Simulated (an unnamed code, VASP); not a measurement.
**Ge3N4 (P31c): VASP beside the unnamed code**

Wanted: the spread between two codes on one cell, functional and k mesh. Of the first pair: The structure shown is the start of the unnamed-code relaxation below; VASP solves that cell, so the two are compared at the walk's first step.

Method: plane waves, with VASP 6.6.1 beside it; PBE, in the unnamed code.

## (1) Starting point

It takes space group P31c (No. 159, trigonal). Conventional cell: a = 8.223 Å, b = 8.223 Å, c = 5.946 Å, α = 90.00°, β = 90.00°, γ = 120.00°. Nearest to Ge lie 4 N at 1.83 to 1.85 Å. Ge has 4 N at 1.84 to 1.85 Å nearest. Nearest to N lie 3 Ge at 1.83 to 1.85 Å. N has 3 Ge at 1.84 to 1.85 Å nearest. Nearest to N lie 3 Ge at 1.84 Å. N has 3 Ge at 1.84 Å nearest. Farther neighbours and most contacts between anions are not listed.

As a file:

```xyz
28
Lattice="8.2234 0.0000 0.0000 -4.1117 7.1216 0.0000 0.0000 0.0000 5.9460" Properties=species:S:1:pos:R:3 pbc="T T T"
Ge    0.3366    1.8044    0.1411
Ge    1.6702    4.0664    4.3222
Ge    1.3944    1.1937    3.1140
Ge   -1.4252    3.6420    4.3222
Ge    5.7819    3.0553    1.3492
Ge    6.4924    0.6107    3.1140
Ge    2.3807    6.5110    0.1411
Ge    3.8667    0.5867    1.3492
Ge   -0.2450    6.5349    4.3222
Ge    4.4483    5.3172    3.1140
Ge    2.6865    3.4797    1.3492
Ge   -2.7173    5.9279    0.1411
N     1.4943    7.0990    4.5793
N    -2.7834    4.8662    4.5793
N     2.3306    4.6749    5.9414
N    -1.2284    2.7659    5.9414
N     1.3283    2.2554    1.6063
N     6.4423    2.4467    2.9685
N     5.6060    0.0226    1.6063
N    -4.1117    7.1216    0.1453
N    -1.1022    6.8025    5.9414
N     1.2891    2.2780    4.5793
N     5.4008    4.8436    1.6063
N     2.8833    4.3558    2.9685
N    -4.1117    7.1216    3.1183
N     4.1117    2.3739    0.9840
N     3.0095    0.3191    2.9685
N     0.0000    4.7478    3.9570
```

## (2) the unnamed code: relaxation, PBE

The unnamed code runs on its default PAW (the set named soft_2) files.

The two programs are compared at the cell with which this relaxation starts, whose forces are those of its first step.

input.yaml

```yaml
crystal:
  lattice:
    - [8.223371, 0.0, 0.0]
    - [-4.1116855, 7.1216482, 0.0]
    - [0.0, 0.0, 5.9459738]
  atoms:
    - { symbol: Ge, position: [0.16762055, 0.25336992, 0.02372279] }
    - { symbol: Ge, position: [0.48860189, 0.57098709, 0.72691243] }
    - { symbol: Ge, position: [0.25336992, 0.16762055, 0.52372279] }
    - { symbol: Ge, position: [0.0823852, 0.51139811, 0.72691243] }
    - { symbol: Ge, position: [0.9176148, 0.42901291, 0.22691243] }
    - { symbol: Ge, position: [0.83237945, 0.08574937, 0.52372279] }
    - { symbol: Ge, position: [0.74663008, 0.91425063, 0.02372279] }
    - { symbol: Ge, position: [0.51139811, 0.0823852, 0.22691243] }
    - { symbol: Ge, position: [0.42901291, 0.9176148, 0.72691243] }
    - { symbol: Ge, position: [0.91425063, 0.74663008, 0.52372279] }
    - { symbol: Ge, position: [0.57098709, 0.48860189, 0.22691243] }
    - { symbol: Ge, position: [0.08574937, 0.83237945, 0.02372279] }
    - { symbol: "N", position: [0.68012396, 0.99682475, 0.77015335] }
    - { symbol: "N", position: [0.00317525, 0.68329921, 0.77015335] }
    - { symbol: "N", position: [0.61162608, 0.656436, 0.99923872] }
    - { symbol: "N", position: [0.04480992, 0.38837392, 0.99923872] }
    - { symbol: "N", position: [0.31987604, 0.31670079, 0.27015335] }
    - { symbol: "N", position: [0.95519008, 0.343564, 0.49923872] }
    - { symbol: "N", position: [0.68329921, 0.00317525, 0.27015335] }
    - { symbol: "N", position: [0.0, 0.0, 0.02443343] }
    - { symbol: "N", position: [0.343564, 0.95519008, 0.99923872] }
    - { symbol: "N", position: [0.31670079, 0.31987604, 0.77015335] }
    - { symbol: "N", position: [0.99682475, 0.68012396, 0.27015335] }
    - { symbol: "N", position: [0.656436, 0.61162608, 0.49923872] }
    - { symbol: "N", position: [0.0, 0.0, 0.52443343] }
    - { symbol: "N", position: [0.66666667, 0.33333333, 0.16549071] }
    - { symbol: "N", position: [0.38837392, 0.04480992, 0.49923872] }
    - { symbol: "N", position: [0.33333333, 0.66666667, 0.66549071] }
basis:
  ecutwfc: 420
  xc_grid: 2
hamiltonian:
  xc: pbe
kpoints:
  mp_grid: { grid: [4, 4, 5] }
scf:
  occupations: { method: fermi_dirac, width: 0.01 }
  max_iter: 150
output:
  forces: true
  stress: true
relax:
  f_tol: 0.01
  max_steps: 60
  cell: {}
checkpoint:
  write: "../pbe.run"
  compress: false
  write_wavefunctions: false
  write_every: 100000
```

On the command line:

```sh
dft run input.yaml --threads 4 --pin off --max-ram 5652MiB --backend cpu --events-out ev --progress --plain --runs-dir out
```

Numbers of over 12 decimals in the logs are rounded to 6 here.

What it wrote:

```text
Engine: dft, x86_64-unknown-linux-gnu
Pseudopotentials: kind: paw
Pseudopotential: Ge, paw, valence charge 14, recommended cutoff 420 eV (normal), Ge.paw
Pseudopotential: N, paw, valence charge 5, recommended cutoff 420 eV (normal), N.paw
Functional definition: PBE
  parameter kappa = 0.804
  parameter beta = 0.066725
  exchange = pbe_x(kappa = kappa, mu = beta*pi^2/3)
  correlation = pbe_c(beta = beta)
Crystal: 28 atoms, lattice volume = 348.220 Å³
Basis set: ecut = 420 eV, 6769 PW (Γ), exchange–correlation on 120×120×80 points (8 copies of the dense FFT grid, shifted against one another)
Bands: 152, of which v1, the nominal top of the filled ones, is band 124 counted from 1 (123 counted from 0)
Symmetry: 6 space group operations
Space group: P31c (ITA 159), of the structure as read, at distance tolerance 7.0e-5 Å
k-points: 14 of 80 (time reversal used)
Non-local potential: Ge, projectors of the file, l = 0: 2, l = 1: 2, l = 2: 3, l = 3: 1
Non-local potential: N, projectors of the file, l = 0: 2, l = 1: 2, l = 2: 1
PAW form: soft (Blöchl's): semilocal exchange-correlation on the pseudo side does not see the compensation charge
PAW one-centre angular grid: Ge, 590 points (default); XC on 64 Gauss nodes
PAW one-centre angular grid: N, 110 points (default); XC on 64 Gauss nodes
Initial density: superposition of atomic densities (neutral atoms: chi_scale 0, normalization atom), corrected by the library's trained network
Initial wavefunctions: pseudopotential atomic-orbital guess
Functional: x = pbe(κ = 0.804, μ = 0.219515), c = pbe(β = 0.066725)
SCF iter   1: F=—  HF=-57683.924414 eV  |F-HF|=—  |Δ(HF+E_count)|=         —  Δρ=1.83e-3  dr2=1.01e-2  ethr=1.77e-3  ⟨swp⟩=6.1  Hψ=7560  notcnv=0  defer=159
preconditioner: auto → Resta (q_TF=auto, 2.578 Å⁻¹)  ε∞=3.1  [insulator: Δε(μ)=2.291 eV  Ē_g=21.480 eV  σ=0.010 eV  W_gap=1.00  n_scr=106 (ndim 8)  ℏωp=31.3 eV  f_vac=0.083  D(μ)=0.00/eV (n_scr^D=0)  ε∞_Penn≈3.1]
SCF iter   2: F=—  HF=-57683.912462 eV  |F-HF|=—  |Δ(HF+E_count)|=   1.20e-2  Δρ=9.72e-4  dr2=2.80e-3  ethr=4.09e-6  ⟨swp⟩=2.4  Hψ=4291  notcnv=0  defer=295
SCF iter   3: F=—  HF=-57683.913199 eV  |F-HF|=—  |Δ(HF+E_count)|=   7.37e-4  Δρ=4.13e-4  dr2=6.91e-4  ethr=1.13e-6  ⟨swp⟩=2.0  Hψ=3666  notcnv=0  defer=295
SCF iter   4: F=—  HF=-57683.913187 eV  |F-HF|=—  |Δ(HF+E_count)|=   1.21e-5  Δρ=1.40e-4  dr2=8.21e-5  ethr=2.79e-7  ⟨swp⟩=2.0  Hψ=3316  notcnv=0  defer=295
SCF iter   5: F=—  HF=-57683.913293 eV  |F-HF|=—  |Δ(HF+E_count)|=   1.06e-4  Δρ=6.59e-5  dr2=1.70e-5  ethr=3.31e-8  ⟨swp⟩=2.0  Hψ=3569  notcnv=0  defer=295
SCF iter   6: F=—  HF=-57683.913298 eV  |F-HF|=—  |Δ(HF+E_count)|=   5.81e-6  Δρ=2.87e-5  dr2=3.64e-6  ethr=6.84e-9  ⟨swp⟩=2.0  Hψ=2712  notcnv=0  defer=295
SCF iter   7: F=—  HF=-57683.913301 eV  |F-HF|=—  |Δ(HF+E_count)|=   2.50e-6  Δρ=1.34e-5  dr2=5.93e-7  ethr=1.47e-9  ⟨swp⟩=2.0  Hψ=2705  notcnv=0  defer=295
SCF iter   8: F=-57683.913301 eV  HF=-57683.913301 eV  |F-HF|=9.69e-8  |Δ(HF+E_count)|=   3.08e-7  Δρ=3.87e-6  dr2=6.08e-8  ethr=4.03e-11  ⟨swp⟩=3.0  Hψ=7182  notcnv=0
SCF 1 converged in 8 iterations: F = -57683.913301 eV  dr2 = 6.08e-8
  greatest PAW one-centre occupation: 0.999 electrons in one spin orbital (limit 2), on the Ge atom at site 5 (counted from 0), in its partial waves of l = 2
relax step   1: F+E_penalty+E_count = -57683.91330128 eV  Δ(F+E_penalty+E_count) = +0.000e0 eV  max|allowed force component| = 1.894e-1 eV/Å  Δτ_max = 0.0000 Å  P = +5.669 GPa  Ω = 348.220 Å³  (8 SCF iters, dr2 threshold 1.00e-7 eV, accepted)
[...]
relax step   7: F+E_penalty+E_count = -57684.09247268 eV  Δ(F+E_penalty+E_count) = +6.647e-4 eV  max|allowed force component| = 5.650e-4 eV/Å  Δτ_max = 0.0010 Å  P = +0.002 GPa  Ω = 358.696 Å³  energy of the carried Pulay correction = -7.948e-4 eV  (5 SCF iters, dr2 threshold 5.25e-8 eV, accepted)
[...]
relax step   8: F+E_penalty+E_count = -57684.09328744 eV  Δ(F+E_penalty+E_count) = -8.148e-4 eV  max|allowed force component| = 5.586e-4 eV/Å  Δτ_max = 0.0000 Å  P = +0.003 GPa  Ω = 358.696 Å³  stress off target by 4.64e-3 GPa  SCF on the basis re-selected at this cell (its energy is not comparable with the rows above)  (6 SCF iters)
basis re-selected at this cell: Δ(F+E_penalty+E_count) = -8.148e-4 eV, ΔP = +0.002 GPa vs the last step (what re-selecting the basis moved, of the pressure what is left beyond the Pulay correction that the steps carried, after the strain that the cell walked since its last selection, with what the two solves' SCF thresholds leave and, on support functions, any second-order correction that the steps lacked; it is no m [...]
SCF converged after 6 iterations
Free energy (F): -57684.093287 eV
Harris-Foulkes:  -57684.093287 eV  (|F-HF|=4.00e-10)
Internal energy: -57684.093287 eV  (E = F + TS)
E sigma→0 (E₀):  -57684.093287 eV
Fermi energy:    9.257344 eV
--- Per-component energies (eV) ---
  E_band       = -1728.273432
  E_kinetic    = 3437.343938
  E_local      = -33874.161719  (includes V_loc(G=0)·N_el)
  E_nonlocal   = 5813.170411
  E_hartree    = 14519.691767
  E_xc         = -1858.155390
  E_vxc        = -1987.154442  (∫ρ·V_xc dr)
  E_paw        = -26334.002761  (= ΣΔE_a)
  E_vpaw       = -4156.858215  (= ΣTr[D̂ρ^β])
  E_aug_tail   = 0.004043  (compensation charges beyond the density's cutoff)
  E_ewald      = -19387.983577
  E_smearing   = -0.000000  (= −TS)
  E_closure    = -0.000000  (closes the sum)
  Σ components = -57684.093287   (vs F -57684.093287, Δ=0.00e0)
--- Forces (eV/Å), atoms counted from 1 ---
  atom   1  Ge    -0.00023081     0.00051172    -0.00013086
  atom   2  Ge    -0.00026438     0.00048593     0.00019388
  atom   3  Ge     0.00055857     0.00005597    -0.00013086
  atom   4  Ge     0.00055301    -0.00001400     0.00019388
  atom   5  Ge    -0.00026438    -0.00048593     0.00019388
  atom   6  Ge    -0.00032776     0.00045575    -0.00013086
  atom   7  Ge    -0.00032776    -0.00045575    -0.00013086
  atom   8  Ge    -0.00028864     0.00047192     0.00019388
  atom   9  Ge    -0.00028864    -0.00047192     0.00019388
  atom  10  Ge    -0.00023081    -0.00051172    -0.00013086
  atom  11  Ge     0.00055301     0.00001400     0.00019388
  atom  12  Ge     0.00055857    -0.00005597    -0.00013086
  atom  13  N      0.00044562     0.00025822    -0.00029864
  atom  14  N     -0.00044643     0.00025681    -0.00029864
  atom  15  N      0.00019988    -0.00004769     0.00031201
  atom  16  N     -0.00014124    -0.00014926     0.00031201
  atom  17  N     -0.00044643    -0.00025681    -0.00029864
  atom  18  N      0.00019988     0.00004769     0.00031201
  atom  19  N      0.00044562    -0.00025822    -0.00029864
  atom  20  N     -0.00000000    -0.00000000    -0.00035443
  atom  21  N     -0.00005864     0.00019695     0.00031201
  atom  22  N      0.00000081    -0.00051503    -0.00029864
  atom  23  N      0.00000081     0.00051503    -0.00029864
  atom  24  N     -0.00014124     0.00014926     0.00031201
  atom  25  N     -0.00000000     0.00000000    -0.00035443
  atom  26  N     -0.00000000     0.00000000     0.00012591
  atom  27  N     -0.00005864    -0.00019695     0.00031201
  atom  28  N     -0.00000000    -0.00000000     0.00012591
  max |Σ_I F_I| component: 1.29e-6 eV/Å
--- Stress (GPa, compression-positive) ---
        0.002778       0.000000      -0.000000
        0.000000       0.002778       0.000000
        0.000000       0.000000       0.004635
  P = ⅓ Tr σ = 0.0034 GPa (0.034 kbar)
--- Relaxed structure (6 steps of the walk, 6 accepted, 2 SCFs on fresh bases) ---
  F+E_penalty+E_count = -57684.09328744 eV   max|allowed force component| = 5.586e-4 eV/Å   (the final SCF, on the basis selected at the relaxed cell)
  cell:  # Å, volume = 358.6957 Å³
    - [8.304495, 0, 0]
    - [-4.152248, 7.191904, 0]
    - [0, 0, 6.005775]
  atoms:
    - { symbol: Ge, position: [0.167667, 0.253389, 0.023388] }
    - { symbol: Ge, position: [0.488844, 0.571569, 0.727520] }
    - { symbol: Ge, position: [0.253389, 0.167667, 0.523388] }
    - { symbol: Ge, position: [0.082726, 0.511156, 0.727520] }
    - { symbol: Ge, position: [0.917274, 0.428431, 0.227520] }
    - { symbol: Ge, position: [0.832333, 0.085722, 0.523388] }
    - { symbol: Ge, position: [0.746611, 0.914278, 0.023388] }
    - { symbol: Ge, position: [0.511156, 0.082726, 0.227520] }
    - { symbol: Ge, position: [0.428431, 0.917274, 0.727520] }
    - { symbol: Ge, position: [0.914278, 0.746611, 0.523388] }
    - { symbol: Ge, position: [0.571569, 0.488844, 0.227520] }
    - { symbol: Ge, position: [0.085722, 0.832333, 0.023388] }
    - { symbol: N, position: [0.679639, 0.995975, 0.769502] }
    - { symbol: N, position: [0.00402467, 0.683663, 0.769502] }
    - { symbol: N, position: [0.611828, 0.656510, 0.999663] }
    - { symbol: N, position: [0.044681, 0.388172, 0.999663] }
    - { symbol: N, position: [0.320361, 0.316337, 0.269502] }
    - { symbol: N, position: [0.955319, 0.343490, 0.499663] }
    - { symbol: N, position: [0.683663, 0.00402467, 0.269502] }
    - { symbol: N, position: [0, 0, 0.024667] }
    - { symbol: N, position: [0.343490, 0.955319, 0.999663] }
    - { symbol: N, position: [0.316337, 0.320361, 0.769502] }
    - { symbol: N, position: [0.995975, 0.679639, 0.269502] }
    - { symbol: N, position: [0.656510, 0.611828, 0.499663] }
    - { symbol: N, position: [0, 0, 0.524667] }
    - { symbol: N, position: [0.666667, 0.333333, 0.165119] }
    - { symbol: N, position: [0.388172, 0.044681, 0.499663] }
    - { symbol: N, position: [0.333333, 0.666667, 0.665119] }
```

The job ended after 44 s (4 threads of AMD EPYC 9R45 (Zen 5), shared host; peak memory 1.6 GiB).

(Part 1 of 3 ends here.)

[Lines on the potential files, build, host, timing and source positions are cut from VASP's logs without a mark.]

[Logs are printed without paths, hosts, clocks, repeated set-up lines and the standing remarks that a program may print on its own settings, such as how far it seeks lower states.]

[Hosts, paths, dates, database ids (printed as entryN), source tags and the programs' standing remarks are cut or masked in the printed files.]

[VASP runs that did not converge can be left out without a line of their own.]
